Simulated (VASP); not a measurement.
# NaMgF3 (P4/mmm) in VASP: notebook, part 2 of 3

VASP 6.6.1. The steps go on from the part before.

### 4 Single point, PBEsol

File INCAR:

```
PREC = Accurate
ENCUT = 520
EDIFF = 1E-6
ISMEAR = 0
SIGMA = 0.05
LREAL = False
LASPH = True
NELM = 100
ALGO = Normal
ISIF = 2
LWAVE = False
LCHARG = False
GGA = PS
NBANDS = 23
```

File KPOINTS:

```
Automatic mesh
0
Gamma
  6 6 6
```

File POSCAR:

```
NaMgF3
1.0
    3.8272935232      0.0000000000      0.0000000000
    0.0000000000      3.8272935232      0.0000000000
    0.0000000000      0.0000000000      4.2100228755
Na Mg F
1 1 3
Direct
    0.0000000000      0.0000000000      0.0000000000
    0.5000000000      0.5000000000      0.5000000000
    0.5000000000      0.5000000000      0.0000000000
    0.5000000000      0.0000000000      0.5000000000
    0.0000000000      0.5000000000      0.5000000000
```

Potentials or basis: VASP PAW PBE potentials, release 64 (Na_pv, Mg, F).

The run is started by

```
$ cat potpaw_PBE.64/Na_pv/POTCAR potpaw_PBE.64/Mg/POTCAR potpaw_PBE.64/F/POTCAR > POTCAR
$ mpirun -np 1 vasp_std > vasp.out
```

OUTCAR:

```text
PREC = Accurate
   ENCUT = 520
   EDIFF = 1E-6
   ISMEAR = 0
   LREAL = False
   LASPH = True
   NELM = 100
   ISIF = 2
   GGA = PS

 ion  position               nearest neighbor table
   1  0.000  0.000  0.000-
   2  0.500  0.500  0.500-   4 1.91   5 1.91   4 1.91   5 1.91   3 2.11   3 2.11
   3  0.500  0.500  0.000-   2 2.11   2 2.11
   4  0.500  0.000  0.500-   2 1.91   2 1.91
   5  0.000  0.500  0.500-   2 1.91   2 1.91

  LATTYP: Found a simple tetragonal cell.
[... 825 lines left out ...]
  Direction    XX          YY          ZZ          XY          YZ          ZX
  --------------------------------------------------------------------------------------
  -------------------------------------------------------------------------------------
  Total        0.4458568      0.4458568     -2.8479233      0.0000000      0.0000000      0.0000000
  in kB       11.5834518     11.5834518    -73.9896343      0.0000000      0.0000000      0.0000000
  external PRESSURE =     -16.9409102 kB  Pullay stress =       0.0000000 kB

 VOLUME and BASIS-vectors are now :
 -----------------------------------------------------------------------------
  energy-cutoff  :      520.00
  volume of cell :       61.67
      direct lattice vectors                 reciprocal lattice vectors
     3.827293523  0.000000000  0.000000000     0.261281241  0.000000000  0.000000000
     0.000000000  3.827293523  0.000000000     0.000000000  0.261281241  0.000000000
     0.000000000  0.000000000  4.210022875     0.000000000  0.000000000  0.237528401

 POSITION                                       TOTAL-FORCE (eV/Angst)
 -----------------------------------------------------------------------------------
      0.00000      0.00000      0.00000         0.000000      0.000000      0.000000
      1.91365      1.91365      2.10501         0.000000      0.000000      0.000000
      1.91365      1.91365      0.00000         0.000000      0.000000      0.000000
      1.91365      0.00000      2.10501         0.000000      0.000000      0.000000
      0.00000      1.91365      2.10501         0.000000      0.000000      0.000000
 -----------------------------------------------------------------------------------
    total drift:                                0.000000      0.000000      0.000000

  FREE ENERGIE OF THE ION-ELECTRON SYSTEM (eV)
  ---------------------------------------------------
  free  energy   TOTEN  =       -24.8921684462 eV

  energy  without entropy=      -24.8921684462  energy(sigma->0) =      -24.89216845
```

OSZICAR:

```text
N       E                     dE             d eps       ncg     rms          rms(c)
DAV:   1     0.270448573988E+03    0.27045E+03   -0.15974E+04  1910   0.139E+03
DAV:   2    -0.581205282076E+01   -0.27626E+03   -0.25690E+03  2117   0.397E+02
DAV:   3    -0.265076986159E+02   -0.20696E+02   -0.20583E+02  2232   0.107E+02
DAV:   4    -0.268154706613E+02   -0.30777E+00   -0.30768E+00  2050   0.142E+01
DAV:   5    -0.268206856475E+02   -0.52150E-02   -0.52147E-02  2162   0.178E+00    0.797E+00
DAV:   6    -0.249523054382E+02    0.18684E+01   -0.59745E+00  2204   0.169E+01    0.267E+00
DAV:   7    -0.249110086060E+02    0.41297E-01   -0.66976E-02  1959   0.262E+00    0.164E+00
DAV:   8    -0.248917341986E+02    0.19274E-01   -0.47944E-02  2459   0.509E+00    0.219E-01
DAV:   9    -0.248920069365E+02   -0.27274E-03   -0.59615E-03  2143   0.632E-01    0.965E-02
DAV:  10    -0.248921799587E+02   -0.17302E-03   -0.65991E-04  2122   0.241E-01    0.226E-02
DAV:  11    -0.248921671737E+02    0.12785E-04   -0.75585E-05  2627   0.164E-01    0.771E-03
DAV:  12    -0.248921688395E+02   -0.16658E-05   -0.14601E-05  2078   0.342E-02    0.601E-03
DAV:  13    -0.248921684462E+02    0.39328E-06   -0.30238E-06  1922   0.146E-02
   1 F= -.24892168E+02 E0= -.24892168E+02  d E =-.374311E-15
```

It took 28 s on 1 thread of Intel Xeon Platinum 8559C (Emerald Rapids), shared host; peak memory 0.19 GiB.

Results:

- Free energy: -24.8922 eV
- Pressure: -1.7 GPa
- Band gap on the k mesh: 5.72 eV, indirect (least direct gap 6.19 eV)

Caveat: the PAW data sets were made with another functional, which shifts forces and pressure a little. A k mesh can miss the band edges.

### 5 Single point, PBEsol

File INCAR:

```
PREC     = Accurate       # precision mode
ENCUT    = 520            # plane-wave cutoff, eV
EDIFF    = 1E-6           # SCF threshold, eV
ISMEAR   = 0              # smearing method
SIGMA    = 0.05           # smearing width, eV
LREAL    = False          # projectors in reciprocal space
LASPH    = True           # aspherical terms in the spheres
NELM     = 60             # most SCF steps
ALGO     = Normal         # electronic algorithm
ISIF     = 2              # what is computed and relaxed
LWAVE    = False          # write WAVECAR
LCHARG   = False          # write CHGCAR
GGA      = PS             # functional
NBANDS   = 23             # bands
```

KPOINTS is that of step 4.

POSCAR, as its differences from that of step 4:

```diff
@@ -2,5 +2,5 @@
 1.0
-    3.8272935232      0.0000000000      0.0000000000
-    0.0000000000      3.8272935232      0.0000000000
-    0.0000000000      0.0000000000      4.2100228755
+    4.5609104641      0.0000000000      0.0000000000
+    0.0000000000      4.5609104641      0.0000000000
+    0.0000000000      0.0000000000      2.9645918017
 Na Mg F
```

The run is started by

```
$ cat potpaw_PBE.64/Na_pv/POTCAR potpaw_PBE.64/Mg/POTCAR potpaw_PBE.64/F/POTCAR > POTCAR
$ mpirun -np 1 vasp_std > vasp.out
```

It took 23 s on 1 thread of Intel Xeon Platinum 8559C (Emerald Rapids), shared host; peak memory 0.21 GiB.

Results (log left out):

* Free energy: -19.9641 eV
* Pressure: 30.1 GPa
* Band gap on the k mesh: 4.83 eV, direct

Stress tensor (GPa, compression positive):
```
-12.44   0.00   0.00
  0.00 -12.44   0.00
  0.00   0.00 115.15
```

Levels at points of the mesh, in eV from the valence-band top:
| k point | band 12 | band 13 | band 14 | band 15 | band 16 | band 17 | band 18 | band 19 |
| --- | --- | --- | --- | --- | --- | --- | --- | --- |
| (0.00, 0.00, 0.00) | -0.69 | -0.69 | -0.08 | 0.00 | 4.83 | 11.14 | 12.15 | 12.34 |
| (0.50, 0.00, 0.00) | -1.24 | -0.81 | -0.09 | -0.04 | 7.04 | 8.07 | 11.55 | 13.15 |
| (0.50, 0.50, 0.00) | -1.09 | -0.64 | -0.10 | -0.10 | 8.38 | 9.30 | 9.30 | 10.90 |
| (0.00, 0.00, 0.50) | -1.64 | -1.22 | -0.72 | -0.72 | 8.55 | 10.41 | 13.34 | 13.34 |
| (0.50, 0.00, 0.50) | -1.24 | -1.06 | -1.00 | -0.93 | 9.91 | 10.84 | 11.62 | 11.84 |
| (0.50, 0.50, 0.50) | -0.91 | -0.89 | -0.89 | -0.47 | 10.14 | 11.33 | 11.50 | 11.50 |

Caveat: the PAW data sets were made with another functional, which shifts forces and pressure a little. A k mesh can miss the band edges.

(Continued in part 3 of 3.)
